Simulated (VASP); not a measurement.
# Which magnetic order does FeGe take?

Is FeGe a ferromagnet or an antiferromagnet at this level? The start is a cell from a database of measured crystal structures.

Main program and level: VASP 6.6.1; PBEsol, spin-polarised from a ferromagnetic start; plane waves and PAW (Ge, Fe), in the first sound run; inputs show where later runs differ.

This is a report of a sequence of runs, with most program output left out.

The database entry behind the starting cell differs from later determinations by our own check (about 0.2 % short), so it need not match the best structure at ambient conditions.

**1. Set-up**

Symmetry: P2_13, No. 198, cubic system. The conventional cell has a = 4.689 Å, b = 4.689 Å, c = 4.689 Å, α = 90.00°, β = 90.00°, γ = 90.00°. Nearest to Ge lie 7 Fe at 2.38 to 2.64 Å. Nearest to Fe lie 7 Ge at 2.38 to 2.64 Å. Farther neighbours are not listed.

As a file:

```
Ge Fe
1.0
     4.68900    0.00000    0.00000
     0.00000    4.68900    0.00000
     0.00000    0.00000    4.68900
Ge Fe
4 4
Direct
  0.15800 0.34200 0.65800
  0.34200 0.65800 0.15800
  0.65800 0.15800 0.34200
  0.84200 0.84200 0.84200
  0.86500 0.63500 0.36500
  0.63500 0.36500 0.86500
  0.36500 0.86500 0.63500
  0.13500 0.13500 0.13500
```

**2. Relax in the ferromagnetic state**

All later runs share one geometry, relaxed here from a start with parallel moments.

File INCAR:

```
SYSTEM = FeGe
PREC = Normal
ENCUT = 350
EDIFF = 1E-05
NELM = 120
ISMEAR = 0
SIGMA = 0.05
LREAL = .FALSE.
ALGO = Normal
GGA = PS
NBANDS = 43
ISPIN = 2
MAGMOM = 0 0 0 0 3 3 3 3
LASPH = .TRUE.
LMAXMIX = 4
LORBIT = 11
LWAVE = .FALSE.
LCHARG = .FALSE.
IBRION = 2
NSW = 30
ISIF = 3
EDIFFG = -0.02
POTIM = 0.4
```

File POSCAR:

```
FeGe
1.0
    4.6890000000      0.0000000000      0.0000000000
    0.0000000000      4.6890000000      0.0000000000
    0.0000000000      0.0000000000      4.6890000000
Ge Fe
4 4
Direct
    0.1580000000      0.3420000000      0.6580000000
    0.3420000000      0.6580000000      0.1580000000
    0.6580000000      0.1580000000      0.3420000000
    0.8420000000      0.8420000000      0.8420000000
    0.8650000000      0.6350000000      0.3650000000
    0.6350000000      0.3650000000      0.8650000000
    0.3650000000      0.8650000000      0.6350000000
    0.1350000000      0.1350000000      0.1350000000
```

File KPOINTS:

```
Automatic mesh
0
Gamma
4 4 4
0 0 0
```

The projector-augmented-wave data sets are Ge and Fe (PBE family, release 64).

Started as:

```sh
$ mpirun -np 1 vasp_std
```

Wall time 9.1 min (1 MPI rank of Intel Xeon Platinum 8259CL at 2.50GHz (Skylake/Cascade Lake), shared host); peak memory 0.17 GiB.

The magnetic state follows from one typed start and may not be the lowest. The k-mesh is coarse for a metal. The PAW data sets were made with PBE, which is usual practice but a small mismatch for other functionals. The data set Ge keeps the semicore shell frozen, which is cheaper and a little less accurate. The run keeps the 12 symmetry operations of its start, so it cannot find a distortion of lower symmetry.

The steps of the relaxation:

| step | energy less that of the first step (eV) | largest force (eV/Å) | pressure (GPa) | volume (Å³) |
| --- | --- | --- | --- | --- |
| 1 | 0.0000 | 0.1052 | -8.93 | 103.10 |
| 2 | -0.0955 | 0.2732 | 6.87 | 94.76 |
| 3 | -0.1601 | 0.1136 | 0.09 | 97.80 |
| 4 | -0.1601 | 0.1082 | 0.05 | 97.90 |
| 5 | -0.1597 | 0.0999 | -0.56 | 98.08 |
| 6 | -0.1613 | 0.0681 | -0.50 | 98.01 |
| 7 | -0.1625 | 0.0371 | -0.32 | 97.84 |
| 8 | -0.1627 | 0.0144 | 0.44 | 97.48 |
| 9 | -0.1629 | 0.0231 | 0.15 | 97.62 |
| 10 | -0.1629 | 0.0252 | 0.11 | 97.65 |
| 11 | -0.1628 | 0.0265 | 0.05 | 97.67 |
| 12 | -0.1629 | 0.0253 | 0.52 | 97.66 |
| 13 | -0.1629 | 0.0266 | -0.35 | 97.67 |
| 14 | -0.1629 | 0.0257 | 0.19 | 97.66 |
| 15 | -0.1627 | 0.0079 | -0.42 | 97.86 |
| 16 | -0.1629 | 0.0208 | -0.15 | 97.72 |
| 17 | -0.1629 | 0.0218 | 0.39 | 97.71 |
| 18 | -0.1629 | 0.0210 | -0.49 | 97.72 |
| 19 | -0.1629 | 0.0217 | 0.11 | 97.71 |
| 20 | -0.1629 | 0.0213 | -0.14 | 97.71 |
| 21 | -0.1629 | 0.0109 | 0.11 | 97.59 |

| conventional cell, symmetrised | before | after | change |
| --- | --- | --- | --- |
| a (Å) | 4.689 | 4.604 | -1.8 % |
| b (Å) | 4.689 | 4.604 | -1.8 % |
| c (Å) | 4.689 | 4.604 | -1.8 % |
| volume (Å³/atom) | 12.89 | 12.20 | -5.3 % |

Final coordinates:

```xyz
8
Lattice="4.6040 0.0000 0.0000 0.0000 4.6040 0.0000 0.0000 0.0000 4.6040" Properties=species:S:1:pos:R:3 pbc="T T T"
Ge    0.7289    1.5731    3.0309
Ge    1.5731    3.0309    0.7289
Ge    3.0309    0.7289    1.5731
Ge    3.8750    3.8750    3.8750
Fe    3.9770    2.9290    1.6750
Fe    2.9290    1.6750    3.9770
Fe    1.6750    3.9770    2.9290
Fe    0.6270    0.6270    0.6270
```

This step gave:

| Property | Result |
| --- | --- |
| electronic cycles | 103 |
| electrons | 48 |
| free energy (TOTEN) | -56.9408 eV |
| energy at zero smearing | -56.9361 eV |
| Fermi energy | 7.324 eV |
| moment of the cell, from the last line of the log | 3.979 μB |
| metallic | yes |

Spin moment in the PAW sphere by atom:

| atom | spin moment in the PAW sphere (μB) |
| --- | --- |
| Ge1 | -0.07 |
| Ge2 | -0.07 |
| Ge3 | -0.07 |
| Ge4 | -0.07 |
| Fe5 | 1.08 |
| Fe6 | 1.08 |
| Fe7 | 1.08 |
| Fe8 | 1.08 |

The run ended after 21 ionic steps, 0.163 eV below its first step, once forces and stress met EDIFFG = -0.02.

**3. Magnetic order, start order fm, signs ++++**

This step: PBEsol, spin-polarised, from parallel moments; plane waves and PAW (Ge, Fe) (VASP 6.6.1).

Each run starts from other signs of the moments at the same geometry and cutoff; gentle mixing helps it keep them. Any wave vector in a name is a fraction of the reciprocal vectors of the first cell as typed.

File INCAR:

```
SYSTEM = FeGe
PREC = Normal
ENCUT = 350
EDIFF = 1E-06
NELM = 150
ISMEAR = 0
SIGMA = 0.05
LREAL = .FALSE.
ALGO = Normal
GGA = PS
NBANDS = 38
ISPIN = 2
MAGMOM = 0 0 0 0 3 3 3 3
LASPH = .TRUE.
LMAXMIX = 4
LORBIT = 11
LWAVE = .FALSE.
LCHARG = .TRUE.
AMIX = 0.2
BMIX = 1E-04
AMIX_MAG = 0.8
BMIX_MAG = 1E-04
```

File POSCAR:

```
FeGe
1.0
    4.6039692375      0.0000000000      0.0000000000
    0.0000000000      4.6039692375      0.0000000000
    0.0000000000      0.0000000000      4.6039692375
Ge Fe
4 4
Direct
    0.1583243951      0.3416756049      0.6583243951
    0.3416756049      0.6583243951      0.1583243951
    0.6583243951      0.1583243951      0.3416756049
    0.8416756049      0.8416756049      0.8416756049
    0.8638126877      0.6361873123      0.3638126877
    0.6361873123      0.3638126877      0.8638126877
    0.3638126877      0.8638126877      0.6361873123
    0.1361873123      0.1361873123      0.1361873123
```

KPOINTS is that of step 2.

Started as:

```sh
$ mpirun -np 1 vasp_std
```

Run time: 80 s. Hardware: 1 MPI rank; peak memory 0.17 GiB.

Numbers from this step:

- electronic cycles: 16
- free energy (TOTEN): -56.9314 eV
- energy at zero smearing: -56.9267 eV
- Fermi energy: 7.325 eV

Spin density in the ac plane at fractional y = 0.136, with atoms of Ge and Fe within 0.2 Å of it.

Ten even steps from '_' (0.0 e/Å³) to '@' (1.3 e/Å³), each cell a mean:
```
____________________________
____________________________
____________________________
____________________________
____________________________
____________________________
____________________________
____________________________
____________________________
..--==::____________________
--%%@@++..__________________
--%%@@++..__________________
..----..____________________
```
Columns run along a (4.6 Å), rows up along c (4.6 Å). Atoms in or near the plane, at fractional coordinates: Ge at (0.66, 0.34), Fe at (0.14, 0.14).

Valence density in the ac plane at fractional y = 0.136, with atoms of Ge and Fe within 0.2 Å of it. It is the smooth field of the valence electrons, not physical close to the nuclei.

Values in e/Å³, 13 rows by 14 columns, each cell a mean:
```
0.4 0.5 0.5 0.4 0.3 0.2 0.2 0.2 0.3 0.3 0.3 0.3 0.3 0.3
0.3 0.3 0.3 0.3 0.3 0.2 0.2 0.2 0.3 0.3 0.3 0.3 0.3 0.3
0.3 0.3 0.3 0.3 0.3 0.3 0.2 0.3 0.3 0.3 0.3 0.3 0.2 0.2
0.3 0.3 0.4 0.4 0.4 0.3 0.3 0.3 0.3 0.3 0.3 0.2 0.2 0.2
0.2 0.3 0.4 0.4 0.4 0.3 0.3 0.3 0.3 0.3 0.2 0.2 0.2 0.2
0.2 0.3 0.3 0.4 0.3 0.3 0.3 0.3 0.4 0.4 0.3 0.2 0.2 0.2
0.2 0.2 0.3 0.3 0.3 0.3 0.3 0.4 0.4 0.4 0.3 0.3 0.2 0.2
0.2 0.3 0.3 0.3 0.3 0.3 0.4 0.4 0.2 0.1 0.2 0.4 0.3 0.3
0.4 0.6 0.6 0.4 0.3 0.3 0.4 0.4 0.1 0.0 0.1 0.4 0.4 0.3
1.1 2.4 2.8 1.5 0.5 0.3 0.3 0.4 0.3 0.2 0.3 0.4 0.4 0.4
2.3 5.6 6.6 3.5 0.9 0.3 0.3 0.3 0.4 0.4 0.4 0.4 0.4 0.5
2.2 5.5 6.5 3.4 0.9 0.3 0.2 0.3 0.3 0.3 0.3 0.3 0.3 0.5
0.9 2.1 2.5 1.4 0.4 0.2 0.2 0.2 0.3 0.3 0.3 0.3 0.3 0.4
```
Columns run along a (4.6 Å), rows up along c (4.6 Å). Atoms in or near the plane, at fractional coordinates: Ge at (0.66, 0.34), Fe at (0.14, 0.14).

The largest moment at the end is 1.08 μB, and the moments of the cell sum to 3.98 μB.

**4. Magnetic order, start order AFM 1, signs ++--**

This step: PBEsol, spin-polarised, from moments of both signs; plane waves and PAW (Ge, Fe) (VASP 6.6.1).

Changes to INCAR since step 3:

```diff
@@ -12,3 +12,3 @@
 ISPIN = 2
-MAGMOM = 0 0 0 0 3 3 3 3
+MAGMOM = 0 0 0 0 3 3 -3 -3
 LASPH = .TRUE.
```

POSCAR is that of step 3.

KPOINTS is that of step 3.

Started as:

```sh
$ mpirun -np 1 vasp_std
```

The job ended after 3.8 min (1 MPI rank; peak memory 0.2 GiB).

The gap is read on the k-mesh alone, so it is an upper bound where the band edges lie off the mesh. The gap is under twice the smearing width, so the edge states are partly filled and the run can't tell a small gap from a semimetal.

A gap read on the k-mesh alone can miss the band edges.

This step gave:

```yaml
electronic_cycles: 24
free_energy_toten: -56.7798 eV
energy_at_zero_smearing: -56.7775 eV
fermi_energy: 7.267 eV
metallic: no
gap_on_the_k_mesh: 0.09440 eV
least_direct_gap_on_the_k_mesh: 0.1148 eV
```

Spin moment in the PAW sphere by atom:

| atom | spin moment in the PAW sphere (μB) |
| --- | --- |
| Ge1 | 0.001 |
| Ge2 | 0.001 |
| Ge3 | -0.001 |
| Ge4 | -0.001 |
| Fe5 | 0.226 |
| Fe6 | 0.226 |
| Fe7 | -0.226 |
| Fe8 | -0.226 |

Force by atom:

| atom | x (eV/Å) | y (eV/Å) | z (eV/Å) | size |
| --- | --- | --- | --- | --- |
| Ge1 | 0.195 | -0.190 | 0.195 | 0.335 |
| Ge2 | -0.195 | 0.190 | 0.195 | 0.335 |
| Ge3 | 0.195 | 0.190 | -0.195 | 0.335 |
| Ge4 | -0.195 | -0.190 | -0.195 | 0.335 |
| Fe5 | 0.063 | -0.087 | 0.075 | 0.131 |
| Fe6 | -0.063 | 0.087 | 0.075 | 0.131 |
| Fe7 | 0.063 | 0.087 | -0.075 | 0.131 |
| Fe8 | -0.063 | -0.087 | -0.075 | 0.131 |

Spin density in the ac plane at fractional y = 0.136, with atoms of Ge and Fe within 0.2 Å of it.

Ten even steps from '0' (-0.27 e/Å³) to '9' (0.00 e/Å³), each cell a mean:
```
99999999999999
99999999999999
99999999999999
99999999999999
99999999999999
99999999999999
99999999999999
99999999999999
99999999999999
85579999999999
71058999999999
71059999999999
86579999999999
```
Columns run along a (4.6 Å), rows up along c (4.6 Å). Atoms in or near the plane, at fractional coordinates: Ge at (0.66, 0.34), Fe at (0.14, 0.14).

Valence density in the ac plane at fractional y = 0.136, with atoms of Ge and Fe within 0.2 Å of it. It is the smooth field of the valence electrons, not physical close to the nuclei.

Values in e/Å³, 13 rows by 14 columns, each cell a mean:
```
0.4 0.5 0.5 0.4 0.3 0.2 0.2 0.2 0.3 0.3 0.3 0.3 0.3 0.3
0.3 0.3 0.3 0.3 0.3 0.2 0.2 0.2 0.3 0.4 0.3 0.3 0.3 0.3
0.3 0.3 0.3 0.3 0.3 0.3 0.2 0.3 0.3 0.3 0.3 0.3 0.2 0.2
0.3 0.3 0.4 0.4 0.4 0.3 0.3 0.3 0.3 0.3 0.3 0.2 0.2 0.2
0.2 0.3 0.4 0.4 0.4 0.3 0.3 0.3 0.3 0.3 0.2 0.2 0.2 0.2
0.2 0.3 0.3 0.4 0.3 0.3 0.3 0.3 0.4 0.4 0.3 0.2 0.2 0.2
0.2 0.2 0.3 0.3 0.3 0.3 0.3 0.4 0.4 0.3 0.3 0.3 0.2 0.2
0.2 0.3 0.3 0.3 0.3 0.3 0.4 0.4 0.2 0.1 0.2 0.4 0.3 0.3
0.4 0.6 0.6 0.4 0.3 0.3 0.4 0.4 0.1 0.0 0.1 0.4 0.4 0.3
1.1 2.5 2.8 1.4 0.5 0.3 0.3 0.4 0.3 0.2 0.3 0.4 0.4 0.5
2.3 5.6 6.6 3.5 0.9 0.3 0.3 0.3 0.4 0.4 0.4 0.4 0.4 0.5
2.2 5.4 6.5 3.5 0.9 0.3 0.2 0.3 0.3 0.3 0.3 0.3 0.3 0.5
0.9 2.1 2.6 1.4 0.5 0.2 0.2 0.2 0.3 0.3 0.3 0.3 0.3 0.4
```
Columns run along a (4.6 Å), rows up along c (4.6 Å). Atoms in or near the plane, at fractional coordinates: Ge at (0.66, 0.34), Fe at (0.14, 0.14).

The largest moment at the end is 0.23 μB, and the moments of the cell sum to 0.00 μB.

**5. Magnetic order, start order ferri 2, signs +++-**

Changes to INCAR since step 4:

```diff
@@ -12,3 +12,3 @@
 ISPIN = 2
-MAGMOM = 0 0 0 0 3 3 -3 -3
+MAGMOM = 0 0 0 0 3 3 3 -3
 LASPH = .TRUE.
@@ -17,3 +17,3 @@
 LWAVE = .FALSE.
-LCHARG = .TRUE.
+LCHARG = .FALSE.
 AMIX = 0.2
```

POSCAR is that of step 4.

KPOINTS is that of step 4.

Started as:

```sh
$ mpirun -np 1 vasp_std
```

Run time: 2.7 min. Hardware: 1 MPI rank; peak memory 0.17 GiB.

Spin moment in the PAW sphere by atom:

| atom | spin moment in the PAW sphere (μB) |
| --- | --- |
| Ge1 | -0.07 |
| Ge2 | -0.07 |
| Ge3 | -0.07 |
| Ge4 | -0.07 |
| Fe5 | 1.08 |
| Fe6 | 1.08 |
| Fe7 | 1.08 |
| Fe8 | 1.09 |

The largest moment at the end is 1.09 μB, and the moments of the cell sum to 3.98 μB.

**6. Side by side**

Times are for 1 MPI rank of Intel Xeon Platinum 8259CL at 2.50GHz (Skylake/Cascade Lake), shared host. The runs compared:

| no. | start order | energy at zero smearing less the lowest (eV) | moment of the cell, from the last line of the log (μB) | time | memory (GiB) |
| --- | --- | --- | --- | --- | --- |
| 1 | fm | 0 | 3.979 | 80 s | 0.17 |
| 2 | afm 1 | 0.1492 | 0 | 3.8 min | 0.2 |
| 3 | ferri 2 | 1.18e-6 | 3.981 | 2.7 min | 0.17 |

**7. No spin polarisation**

This step: PBEsol, no spin polarisation; plane waves and PAW (Ge, Fe) (VASP 6.6.1).

A run without spin shows what magnetism as such gains.

Changes to INCAR since step 5:

```diff
@@ -10,7 +10,4 @@
 GGA = PS
-NBANDS = 38
-ISPIN = 2
-MAGMOM = 0 0 0 0 3 3 3 -3
+NBANDS = 32
 LASPH = .TRUE.
-LMAXMIX = 4
 LORBIT = 11
```

POSCAR is that of step 5.

KPOINTS is that of step 5.

Started as:

```sh
$ mpirun -np 1 vasp_std
```

Wall time 34 s (1 MPI rank); peak memory 0.14 GiB.

This run has no spin polarisation, although Fe can carry a moment.

Numbers from this step:

```yaml
electronic_cycles: 16
free_energy_toten: -56.7792 eV
energy_at_zero_smearing: -56.7763 eV
fermi_energy: 7.257 eV
metallic: no
gap_on_the_k_mesh: 0.1044 eV
least_direct_gap_on_the_k_mesh: 0.1122 eV
```

Force by atom:

| atom | x (eV/Å) | y (eV/Å) | z (eV/Å) | size |
| --- | --- | --- | --- | --- |
| Ge1 | 0.198 | -0.198 | 0.198 | 0.344 |
| Ge2 | -0.198 | 0.198 | 0.198 | 0.344 |
| Ge3 | 0.198 | 0.198 | -0.198 | 0.344 |
| Ge4 | -0.198 | -0.198 | -0.198 | 0.344 |
| Fe5 | 0.076 | -0.076 | 0.076 | 0.131 |
| Fe6 | -0.076 | 0.076 | 0.076 | 0.131 |
| Fe7 | 0.076 | 0.076 | -0.076 | 0.131 |
| Fe8 | -0.076 | -0.076 | -0.076 | 0.131 |

Energy at zero smearing: -56.77632 eV.

**8. Summary**

This step: collinear magnetic orders, PBEsol; plane waves and PAW (VASP 6.6.1).

Derived from the runs above.

Numbers from this step:

| Quantity | Value |
| --- | --- |
| mean moment in the lowest run | 1.085 μB |

Orders, by row:

| order | signs | energy above the lowest (meV/magnetic atom) | total moment (μB) | mean moment on carriers (μB) | gap on the mesh (eV) | signs at the end, of the atoms given a moment |
| --- | --- | --- | --- | --- | --- | --- |
| fm | ++++ | 0 | 3.979 | 1.085 | 0 | ++++ |
| afm 1 | ++-- | 37.3 | 0 | 0.226 | 0.0944 | ++-- |
| ferri 2 | +++- | 0 | 3.981 | 1.085 | 0 | ++++ |
| nm |  | 37.6 | 0 | 0 | 0.1044 | - |

**9. What came out**

```yaml
mean_moment_in_the_lowest_run: 1.08 μB
```

In words: The lowest run started as fm and holds 1.08 μB on average over the atoms that were given a moment; the next state, from afm 1, lies 37.3 meV a magnetic atom higher. The starts fm and ferri 2 ended within 0.5 meV of each other, with moments of like size, so they probably reached one state. It ends with the signs ++++ and a net moment of 3.98 μB a cell: all moments parallel. The starts ferri 2 ended with other signs than typed, or lost moments. The cell was not relaxed for each state; their pressures run from -2.6 to 0.2 GPa, which can move the order. On this k mesh the moments and energy differences of a metal are not converged, and no denser mesh was tried, so the order found is tentative. Only these collinear orders were tried, and their comparison leaves spin-orbit coupling out.

[Lines on the potential files, build, host, timing and source positions are cut from VASP's logs without a mark.]

[Logs are printed without paths, hosts, clocks, repeated set-up lines and the standing remarks that a program may print on its own settings, such as how far it seeks lower states.]

[Hosts, paths, dates, database ids (printed as entryN), source tags and the programs' standing remarks are cut or masked in the printed files.]

[Runs that stopped without an error message from VASP are left out.]

[In band tables of VASP the shares of atoms and orbitals are scaled to a sum of 1 inside the atoms' spheres.]
